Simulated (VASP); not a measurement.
# ThPb3 (Pm-3m) in VASP: single point with LDA

Aim: the single point of ThPb3 with LDA.

Program: VASP 6.6.1. These are calculated values, not measurements. Logs are shortened: lines on timing, memory, paths and dates and some standing lists are left out, and cuts for length are marked.

## 1. The cell of the first run

It takes space group Pm-3m (No. 221, cubic). The conventional cell has a = 4.855 Å, b = 4.855 Å, c = 4.855 Å, α = 90.00°, β = 90.00°, γ = 90.00°. Th (site symmetry m-3m) has 12 Pb at 3.43 Å within 4.5 Å. Pb (site symmetry 4/mmm) has 4 Th at 3.43 Å and 8 Pb at 3.43 Å within 4.5 Å.

## 2. Single point, LDA, collinear spin, ferromagnetic start

The input, INCAR:

```
PREC = Accurate
ENCUT = 520
EDIFF = 1E-7
ISMEAR = -1
SIGMA = 0.01
LREAL = F
LASPH = T
NELM = 150
ALGO = Normal
ISIF = 2
LWAVE = F
LCHARG = F
ISPIN = 2
MAGMOM = 0.5 0 0 0
LORBIT = 11
LMAXMIX = 6
GGA = CA
NBANDS = 39
```

The input, KPOINTS:

```
Automatic mesh
0
Gamma
  6 6 6
```

The input, POSCAR:

```
ThPb3
1.0
    4.8550000000      0.0000000000      0.0000000000
    0.0000000000      4.8550000000      0.0000000000
    0.0000000000      0.0000000000      4.8550000000
Th Pb
1 3
Direct
    0.0000000000      0.0000000000      0.0000000000
    0.5000000000      0.5000000000      0.0000000000
    0.5000000000      0.0000000000      0.5000000000
    0.0000000000      0.5000000000      0.5000000000
```

Potentials or basis: VASP PAW LDA potentials, release 64 (Th, Pb_d).

Run with:

```sh
$ cat potpaw_LDA.64/Th/POTCAR potpaw_LDA.64/Pb_d/POTCAR > POTCAR
$ mpirun -np 1 vasp_std > vasp.out
```

OUTCAR:

```text
PREC = Accurate
   ENCUT = 520
   EDIFF = 1E-7
   ISMEAR = -1
   LREAL = F
   LASPH = T
   NELM = 150
   ISIF = 2
   ISPIN = 2
   LORBIT = 11
   GGA = CA

 ion  position               nearest neighbor table
   1  0.000  0.000  0.000-   2 3.43   3 3.43   4 3.43   3 3.43   4 3.43   2 3.43   4 3.43   4 3.43
                             2 3.43   3 3.43   3 3.43   2 3.43
   2  0.500  0.500  0.000-   1 3.43   3 3.43   4 3.43   3 3.43   4 3.43   1 3.43   3 3.43   3 3.43
                             1 3.43   4 3.43   4 3.43   1 3.43
   3  0.500  0.000  0.500-   1 3.43   2 3.43   4 3.43   1 3.43   2 3.43   2 3.43   4 3.43   2 3.43
                             1 3.43   4 3.43   1 3.43   4 3.43
   4  0.000  0.500  0.500-   1 3.43   2 3.43   3 3.43   1 3.43   2 3.43   1 3.43   3 3.43   1 3.43
                             2 3.43   3 3.43   2 3.43   3 3.43

  LATTYP: Found a simple cubic cell.
 ALAT       =     4.8550000000

  Lattice vectors:

 A1 = (   4.8550000000,   0.0000000000,   0.0000000000)
 A2 = (   0.0000000000,   4.8550000000,   0.0000000000)
 A3 = (   0.0000000000,   0.0000000000,   4.8550000000)

Analysis of symmetry for initial positions (statically):
=====================================================================
 Subroutine PRICEL returns:
 Original cell was already a primitive cell.

 Routine SETGRP: Setting up the symmetry group for a
 simple cubic supercell.

 Subroutine GETGRP returns: Found 48 space group operations
 (whereof 48 operations were pure point group operations)
 out of a pool of 48 trial point group operations.

The static configuration has the point symmetry O_h .

Analysis of symmetry for dynamics (positions and initial velocities):
=====================================================================
 Subroutine PRICEL returns:
 Original cell was already a primitive cell.

 Routine SETGRP: Setting up the symmetry group for a
 simple cubic supercell.

 Subroutine GETGRP returns: Found 48 space group operations
 (whereof 48 operations were pure point group operations)
 out of a pool of 48 trial point group operations.

The dynamic configuration has the point symmetry O_h .

Analysis of structural, dynamic, and magnetic symmetry:
=====================================================================
 Subroutine PRICEL returns:
[... 133 lines left out ...]
   GGA     = CA    functional components
   LHFCALC =     F    Hartree Fock is set to
   AEXX    =    0.0000 exact exchange contribution
   IVDW    =     0    specifies the selected vdW correction
   LEPSILON=     F    determine dielectric tensor
   LRPA    =     F    only Hartree local field effects (RPA)
 spin polarized calculation
  energy-cutoff  :      520.00
  volume of cell :      114.44
 maximum number of plane-waves:      3112
   NGX = 19   NGY = 19   NGZ = 19

 number of electron      54.0000033 magnetization       0.0507153

 number of electron      54.0000033 magnetization      -0.0016919

 Free energy of the ion-electron system (eV)
  ---------------------------------------------------
  ext. energy  EPLUGINS =         0.00000000
  ---------------------------------------------------
  free energy    TOTEN  =       -22.16682288 eV

  energy without entropy =      -22.16369344  energy(sigma->0) =      -22.16525816

 E-fermi :   8.0211     XC(G=0): -10.9711

 val. band max:        8.0177877381   @ k =   0.5000   0.5000   0.0000
 cond. band min:       8.1308491348   @ k =   0.5000   0.5000   0.0000
 fundamental gap:      0.1130613967
 Fermi energy:         8.0210853057

 spin component 1

 k-point     1 :       0.0000    0.0000    0.0000
  band No.  band energies     occupation
      1     -31.8990      1.00000
      2      -9.9021      1.00000
      3      -9.9021      1.00000
      4      -9.9021      1.00000
      5      -8.9564      1.00000
      6      -8.9564      1.00000
[... 829 lines left out ...]
     38      11.3076      0.00000
     39      11.3076      0.00000
 Fermi energy:         8.0210853057

 spin component 2

 k-point     1 :       0.0000    0.0000    0.0000
  band No.  band energies     occupation
      1     -31.8992      1.00000
      2      -9.9022      1.00000
      3      -9.9022      1.00000
      4      -9.9022      1.00000
      5      -8.9565      1.00000
      6      -8.9565      1.00000
[... 829 lines left out ...]
     38      11.3074      0.00000
     39      11.3074      0.00000

------------------------ aborting loop because EDIFF is reached ----------------------------------------

  FORCE on cell =-STRESS in cart. coord.  units (eV):
  Direction    XX          YY          ZZ          XY          YZ          ZX
  --------------------------------------------------------------------------------------
  -------------------------------------------------------------------------------------
  Total       -1.8812649     -1.8812649     -1.8812649     -0.0000000     -0.0000000      0.0000000
  in kB      -26.3386092    -26.3386092    -26.3386092     -0.0000000     -0.0000000      0.0000000
  external PRESSURE =     -26.3386092 kB  Pullay stress =       0.0000000 kB

 VOLUME and BASIS-vectors are now :
 -----------------------------------------------------------------------------
  energy-cutoff  :      520.00
  volume of cell :      114.44
      direct lattice vectors                 reciprocal lattice vectors
     4.855000000  0.000000000  0.000000000     0.205973223  0.000000000  0.000000000
     0.000000000  4.855000000  0.000000000     0.000000000  0.205973223  0.000000000
     0.000000000  0.000000000  4.855000000     0.000000000  0.000000000  0.205973223

 POSITION                                       TOTAL-FORCE (eV/Angst)
 -----------------------------------------------------------------------------------
      0.00000      0.00000      0.00000         0.000000      0.000000      0.000000
      2.42750      2.42750      0.00000         0.000000      0.000000      0.000000
      2.42750      0.00000      2.42750         0.000000      0.000000      0.000000
      0.00000      2.42750      2.42750         0.000000      0.000000      0.000000
 -----------------------------------------------------------------------------------
    total drift:                                0.000000      0.000000      0.000000

  FREE ENERGIE OF THE ION-ELECTRON SYSTEM (eV)
  ---------------------------------------------------
  free  energy   TOTEN  =       -22.1668228797 eV

  energy  without entropy=      -22.1636934385  energy(sigma->0) =      -22.16525816

 total charge

# of ion       s       p       d       f       tot
--------------------------------------------------
    1        2.099   5.737   0.991   0.436   9.262
    2        1.334   0.946   9.804   0.000  12.084
    3        1.334   0.946   9.804   0.000  12.084
    4        1.334   0.946   9.804   0.000  12.084
--------------------------------------------------
tot          6.100   8.575  30.403   0.436  45.513

 magnetization (x)

# of ion       s       p       d       f       tot
--------------------------------------------------
    1       -0.000  -0.000  -0.000  -0.000  -0.000
    2       -0.000  -0.000  -0.000   0.000  -0.000
    3       -0.000  -0.000  -0.000   0.000  -0.000
    4       -0.000  -0.000  -0.000   0.000  -0.000
--------------------------------------------------
tot         -0.000  -0.000  -0.000  -0.000  -0.001
```

It took 2.4 min on 1 thread of AMD EPYC 9R45 (Zen 5), shared host; peak memory 0.24 GiB.

What came out:

* Free energy: -22.1668 eV
* Pressure: -2.6 GPa
* Band gap on the k mesh: zero (filled and empty bands overlap)
* Net moment: 0.00 μB per cell
* Valence electrons inside the program's atomic spheres: Th 9.26; Pb 12.08

Levels at points of the mesh, in eV from the Fermi level:
Spin up:
```
           k point  band 25  band 26  band 27  band 28  band 29  band 30
(0.00, 0.00, 0.00)    -2.50     0.29     0.29     0.29     1.38     1.38
(0.50, 0.00, 0.00)    -2.11    -0.65    -0.18    -0.18     0.64     1.52
(0.50, 0.50, 0.00)    -1.64    -1.06     0.00     0.11     0.11     1.58
(0.50, 0.50, 0.50)    -2.59    -2.59     1.40     1.40     1.40     1.60
```
Spin down:
```tsv
k point	band 23	band 24	band 25	band 26	band 27	band 28	band 29	band 30	band 31	band 32
(0.00, 0.00, 0.00)	-2.50	-2.50	-2.50	0.29	0.29	0.29	1.38	1.38	1.48	1.48
(0.50, 0.00, 0.00)	-2.67	-2.67	-2.11	-0.65	-0.18	-0.18	0.64	1.52	1.61	1.82
(0.50, 0.50, 0.00)	-4.46	-1.64	-1.64	-1.06	0.00	0.11	0.11	1.58	1.58	1.73
(0.50, 0.50, 0.50)	-4.56	-2.59	-2.59	-2.59	1.40	1.40	1.40	1.60	1.62	1.62
```

Caveat: spin-orbit coupling is left out, which moves the levels of the heavy elements.
